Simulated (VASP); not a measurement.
# Sr3Pb (Pm-3m) in VASP: a series of runs

One crystal, Sr3Pb, is run at these levels: PBEsol; tasks: single point.

Everything below comes from runs of VASP 6.6.1. Logs are shortened: lines on timing, memory, paths and dates and some standing lists are left out, and cuts for length are marked.

**1. The structure**

The structure is cubic, space group Pm-3m (No. 221). Conventional cell: a = 5.411 Å, b = 5.411 Å, c = 5.411 Å, α = 90.00°, β = 90.00°, γ = 90.00°. Sr (site symmetry 4/mmm) has 8 Sr at 3.83 Å and 4 Pb at 3.83 Å as nearest neighbours. Pb (site symmetry m-3m) is surrounded by 12 Sr at 3.83 Å.

The cell comes from a database or a generator and needn't be the stable form of this composition.

**2. Single point, PBEsol**

File INCAR:

```
SYSTEM = Sr3Pb
  PREC = Accurate
  ENCUT = 520
  EDIFF = 1E-6
  ISMEAR = 0
  SIGMA = 0.25
  LREAL = .False.
  LASPH = .True.
  NELM = 100
  ALGO = Normal
  ISIF = 2
  LWAVE = .False.
  LCHARG = .False.
  GGA = PS
  NBANDS = 30
```

File KPOINTS:

```
Automatic mesh
0
Gamma
  3 3 3
  0.5 0.5 0.5
```

File POSCAR:

```
Sr3Pb
1.0
    5.4109010000      0.0000000000      0.0000000000
    0.0000000000      5.4109010000      0.0000000000
    0.0000000000      0.0000000000      5.4109010000
Sr Pb
3 1
Direct
    0.5000000000      0.0000000000      0.5000000000
    0.0000000000      0.5000000000      0.5000000000
    0.5000000000      0.5000000000      0.0000000000
    0.0000000000      0.0000000000      0.0000000000
```

Potentials or basis: VASP PAW PBE potentials, release 64 (Sr_sv, Pb_d).

Command:

```
$ cat potpaw_PBE.64/Sr_sv/POTCAR potpaw_PBE.64/Pb_d/POTCAR > POTCAR
$ mpirun -np 1 vasp_std > vasp.out
```

OUTCAR:

```text
SYSTEM = Sr3Pb
   PREC = Accurate
   ENCUT = 520
   EDIFF = 1E-6
   ISMEAR = 0
   LREAL = .False.
   LASPH = .True.
   NELM = 100
   ISIF = 2
   GGA = PS

 ion  position               nearest neighbor table
   1  0.500  0.000  0.500-   2 3.83   3 3.83   4 3.83   3 3.83   4 3.83   2 3.83   3 3.83   3 3.83
                             2 3.83   4 3.83   4 3.83   2 3.83
   2  0.000  0.500  0.500-   1 3.83   3 3.83   4 3.83   3 3.83   4 3.83   1 3.83   4 3.83   4 3.83
                             1 3.83   3 3.83   3 3.83   1 3.83
   3  0.500  0.500  0.000-   1 3.83   2 3.83   4 3.83   1 3.83   2 3.83   1 3.83   4 3.83   1 3.83
                             2 3.83   4 3.83   2 3.83   4 3.83
   4  0.000  0.000  0.000-   1 3.83   2 3.83   3 3.83   1 3.83   2 3.83   2 3.83   3 3.83   2 3.83
                             1 3.83   3 3.83   1 3.83   3 3.83

  LATTYP: Found a simple cubic cell.
 ALAT       =     5.4109010000

  Lattice vectors:

 A1 = (   5.4109010000,   0.0000000000,   0.0000000000)
 A2 = (   0.0000000000,   5.4109010000,   0.0000000000)
 A3 = (   0.0000000000,   0.0000000000,   5.4109010000)

Analysis of symmetry for initial positions (statically):
=====================================================================
 Subroutine PRICEL returns:
 Original cell was already a primitive cell.

 Routine SETGRP: Setting up the symmetry group for a
 simple cubic supercell.

 Subroutine GETGRP returns: Found 48 space group operations
[... 9 lines left out ...]

 Routine SETGRP: Setting up the symmetry group for a
 simple cubic supercell.

 Subroutine GETGRP returns: Found 48 space group operations
[... 11 lines left out ...]
                                     Primitive cell

  volume of cell :     158.4195

  direct lattice vectors                    reciprocal lattice vectors
     5.410901000  0.000000000  0.000000000     0.184812104  0.000000000  0.000000000
     0.000000000  5.410901000  0.000000000     0.000000000  0.184812104  0.000000000
     0.000000000  0.000000000  5.410901000     0.000000000  0.000000000  0.184812104

  length of vectors
     5.410901000  5.410901000  5.410901000     0.184812104  0.184812104  0.184812104

  position of ions in fractional coordinates (direct lattice)
     0.500000000  0.000000000  0.500000000
     0.000000000  0.500000000  0.500000000
     0.500000000  0.500000000  0.000000000
     0.000000000  0.000000000  0.000000000

  ion indices of the primitive-cell ions
   primitive index   ion index
                 1           1
                 2           2
                 3           3
                 4           4

----------------------------------------------------------------------------------------

 KPOINTS: Automatic mesh

Automatic generation of k-mesh.
 Grid dimensions read from file:
 generate k-points for:    3    3    3

 Generating k-lattice:

  Cartesian coordinates                     Fractional coordinates (reciprocal lattice)
     0.061604035  0.000000000  0.000000000     0.333333333  0.000000000  0.000000000
     0.000000000  0.061604035  0.000000000     0.000000000  0.333333333  0.000000000
     0.000000000  0.000000000  0.061604035     0.000000000  0.000000000  0.333333333

  Length of vectors
     0.061604035  0.061604035  0.061604035

  Shift w.r.t. Gamma in fractional coordinates (k-lattice)
     0.500000000  0.500000000  0.500000000

 Subroutine IBZKPT returns following result:
 ===========================================

 Found      4 irreducible k-points:

 Following reciprocal coordinates:
            Coordinates               Weight
  0.166667  0.166667  0.166667      8.000000
  0.500000  0.166667  0.166667     12.000000
  0.500000  0.500000  0.166667      6.000000
  0.500000  0.500000  0.500000      1.000000
   k-points           NKPTS =      4   k-points in BZ     NKDIM =      4   number of bands    NBANDS=     30
   number of dos      NEDOS =    301   number of ions     NIONS =      4
   total plane-waves  NPLWV =  64000
   dimension x,y,z NGX =    40 NGY =   40 NGZ =   40
   dimension x,y,z NGXF=    80 NGYF=   80 NGZF=   80
   ions per type =               3   1
   NGX,Y,Z   is equivalent  to a cutoff of  12.29, 12.29, 12.29 a.u.
   NGXF,Y,Z  is equivalent  to a cutoff of  24.58, 24.58, 24.58 a.u.
 SYSTEM =  Sr3Pb
   PREC   = accura    normal or accurate (medium, high low for compatibility)
   ISTART =      0    job   : 0-new  1-cont  2-samecut
   ICHARG =      2    charge: 1-file 2-atom 10-const
   ISPIN  =      1    spin polarized calculation?
   LNONCOLLINEAR =      F non collinear calculations
   LSORBIT =      F    spin-orbit coupling
   LASPH  =      T    aspherical Exc in radial PAW
   ENCUT  =  520.0 eV  38.22 Ry    6.18 a.u.  10.06 10.06 10.06*2*pi/ulx,y,z
   NELM   =    100;   NELMIN=  2; NELMDL= -5     # of ELM steps
   EDIFF  = 0.1E-05   stopping-criterion for ELM
   LREAL  =      F    real-space projection
   EDIFFG = 0.1E-04   stopping-criterion for IOM
   NSW    =      0    number of steps for IOM
   IBRION =     -1    ionic relax: 0-MD 1-quasi-New 2-CG
   NFREE  =      0    steps in history (QN), initial steepest desc. (CG)
   ISIF   =      2    stress and relaxation
   ISYM   =      2    0-nonsym 1-usesym 2-fastsym
   POTIM  = 0.5000    time-step for ionic-motion
   TEBEG  =    0.0;   TEEND  =   0.0 temperature during run
   PSTRESS=    0.0 pullay stress
   NELECT =      44.0000    total number of electrons
   NUPDOWN=      -1.0000    fix difference up-down
   EMIN   =  10.00;   EMAX   =-10.00  energy-range for DOS
   EFERMI =   0.00;   METHOD = LEGACY
   ISMEAR =     0;   SIGMA  =   0.25  broadening in eV -4-tet -1-fermi 0-gaus
   EFERMI_NEDOS =   21; number of points for ismear=-14 and -15
   IALGO  =     38    algorithm
   IMIX   =      4    mixing-type and parameters
     AMIX     =   0.40;   BMIX     =  1.00
     AMIX_MAG =   1.60;   BMIX_MAG =  1.00
  volume/ion in A,a.u.               =      39.60       267.27
  Fermi-wavevector in a.u.,A,eV,Ry     =   1.068127  2.018467 15.522816  1.140895
  Thomas-Fermi vector in A             =   2.203765
   LORBIT       =      0    0 simple, 1 ext, 2 COOP (PROOUT), +10 PAW based schemes
   GGA     = PS    functional components
   LHFCALC =     F    Hartree Fock is set to
   AEXX    =    0.0000 exact exchange contribution
   IVDW    =     0    specifies the selected vdW correction
   LEPSILON=     F    determine dielectric tensor
   LRPA    =     F    only Hartree local field effects (RPA)
 non-spin polarized calculation
 Gauss-broadening in eV      SIGMA  =   0.25
  energy-cutoff  :      520.00
  volume of cell :      158.42
 maximum number of plane-waves:      4288
 NGX is ok and might be reduce to    40
   NGX = 21   NGY = 21   NGZ = 21

 number of electron      44.0000005 magnetization

 Free energy of the ion-electron system (eV)
  ---------------------------------------------------
  ext. energy  EPLUGINS =         0.00000000
  ---------------------------------------------------
  free energy    TOTEN  =       -11.07442885 eV

  energy without entropy =      -11.03096265  energy(sigma->0) =      -11.05269575

 E-fermi :   2.8585     XC(G=0):  -8.6413

 val. band max:        2.6750013022   @ k =   0.5000   0.1667   0.1667
 cond. band min:       3.8193760517   @ k =   0.5000   0.5000   0.1667
 fundamental gap:      1.1443747495
 Fermi energy:         2.8585172525

 k-point     1 :       0.1667    0.1667    0.1667
  band No.  band energies     occupation
      1     -33.0369      2.00000
      2     -32.9915      2.00000
      3     -32.9915      2.00000
      4     -15.2763      2.00000
      5     -15.1843      2.00000
      6     -15.1843      2.00000
[... 22 lines left out ...]
     29       6.5086      0.00000
     30       6.6214      0.00000

 k-point     2 :       0.5000    0.1667    0.1667
  band No.  band energies     occupation
      1     -33.0217      2.00000
      2     -33.0066      2.00000
      3     -32.9914      2.00000
      4     -15.2549      2.00000
      5     -15.1464      2.00000
      6     -15.1175      2.00000
[... 22 lines left out ...]
     29       5.8474      0.00000
     30       6.2257      0.00000

 k-point     3 :       0.5000    0.5000    0.1667
  band No.  band energies     occupation
      1     -33.0065      2.00000
      2     -33.0064      2.00000
      3     -33.0064      2.00000
      4     -15.3075      2.00000
      5     -15.2160      2.00000
      6     -15.1276      2.00000
[... 22 lines left out ...]
     29       5.8762      0.00000
     30       6.2264      0.00000

 k-point     4 :       0.5000    0.5000    0.5000
  band No.  band energies     occupation
      1     -33.0063      2.00000
      2     -33.0063      2.00000
      3     -33.0063      2.00000
      4     -15.4108      2.00000
      5     -15.2111      2.00000
      6     -15.2111      2.00000
[... 22 lines left out ...]
     29       5.6780      0.00000
     30       6.4402      0.00000

------------------------ aborting loop because EDIFF is reached ----------------------------------------

  FORCE on cell =-STRESS in cart. coord.  units (eV):
  Direction    XX          YY          ZZ          XY          YZ          ZX
  --------------------------------------------------------------------------------------
  -------------------------------------------------------------------------------------
  Total       -0.9011909     -0.9011909     -0.9011909      0.0000000     -0.0000000      0.0000000
  in kB       -9.1142014     -9.1142014     -9.1142014      0.0000000     -0.0000000      0.0000000
  external PRESSURE =      -9.1142014 kB  Pullay stress =       0.0000000 kB

 VOLUME and BASIS-vectors are now :
 -----------------------------------------------------------------------------
  energy-cutoff  :      520.00
  volume of cell :      158.42
      direct lattice vectors                 reciprocal lattice vectors
     5.410901000  0.000000000  0.000000000     0.184812104  0.000000000  0.000000000
     0.000000000  5.410901000  0.000000000     0.000000000  0.184812104  0.000000000
     0.000000000  0.000000000  5.410901000     0.000000000  0.000000000  0.184812104

 POSITION                                       TOTAL-FORCE (eV/Angst)
 -----------------------------------------------------------------------------------
      2.70545      0.00000      2.70545         0.000000      0.000000      0.000000
      0.00000      2.70545      2.70545         0.000000      0.000000      0.000000
      2.70545      2.70545      0.00000         0.000000      0.000000      0.000000
      0.00000      0.00000      0.00000         0.000000      0.000000      0.000000
 -----------------------------------------------------------------------------------
    total drift:                                0.000000     -0.000000     -0.000000

  FREE ENERGIE OF THE ION-ELECTRON SYSTEM (eV)
  ---------------------------------------------------
  free  energy   TOTEN  =       -11.0744288475 eV

  energy  without entropy=      -11.0309626539  energy(sigma->0) =      -11.05269575
```

It took 13 s on 1 thread of Intel Xeon Platinum 8375C at 2.90GHz (Ice Lake), shared host; peak memory 0.23 GiB.

Results:

```
Free energy            : -11.0744 eV
Pressure               : -0.9 GPa
Band gap on the k mesh : none (metal or under the smearing width)
```

Caveat: the k mesh is coarse (spacing up to 0.39 Å⁻¹), so the values aren't converged; the PAW data sets were made with another functional, which shifts forces and pressure a little.

**3. Single point, PBEsol**

File INCAR:

```
SYSTEM = Sr3Pb
PREC     = Accurate       ! precision mode
ENCUT    = 520            ! plane-wave cutoff, eV
EDIFF    = 1E-6           ! SCF threshold, eV
ISMEAR   = 0              ! smearing method
SIGMA    = 0.15           ! smearing width, eV
LREAL    = .FALSE.        ! projectors in reciprocal space
LASPH    = .TRUE.         ! aspherical terms in the spheres
NELM     = 100            ! most SCF steps
ALGO     = Normal         ! electronic algorithm
ISIF     = 2              ! what is computed and relaxed
LWAVE    = .FALSE.        ! write WAVECAR
LCHARG   = .FALSE.        ! write CHGCAR
GGA      = PS             ! functional
NBANDS   = 30             ! bands
```

KPOINTS is that of step 2.

POSCAR is that of step 2.

Potentials or basis: VASP PAW PBE potentials, release 64 (Sr_sv, Pb_d).

Command:

```
$ cat potpaw_PBE.64/Sr_sv/POTCAR potpaw_PBE.64/Pb_d/POTCAR > POTCAR
$ mpirun -np 1 vasp_std > vasp.out
```

Run time: 14 s. Hardware: 1 thread of Intel Xeon Platinum 8375C at 2.90GHz (Ice Lake), shared host; peak memory 0.23 GiB.

Results (log left out):

```
Free energy            : -11.0577 eV
Pressure               : -0.9 GPa
Band gap on the k mesh : none (metal or under the smearing width)
```

Levels at points of the mesh, in eV from the Fermi level:
| k point | band 18 | band 19 | band 20 | band 21 | band 22 | band 23 | band 24 | band 25 | band 26 | band 27 |
| --- | --- | --- | --- | --- | --- | --- | --- | --- | --- | --- |
| (0.50, 0.50, 0.50) | -7.44 | -0.72 | -0.72 | -0.72 | -0.35 | -0.35 | -0.35 | 1.14 | 2.85 | 2.90 |

Caveat: the k mesh is coarse (spacing up to 0.39 Å⁻¹), so the values aren't converged; the PAW data sets were made with another functional, which shifts forces and pressure a little. The run has no spin-orbit coupling, so splittings on Pb are missing.

(Part 1 of 3 ends here.)
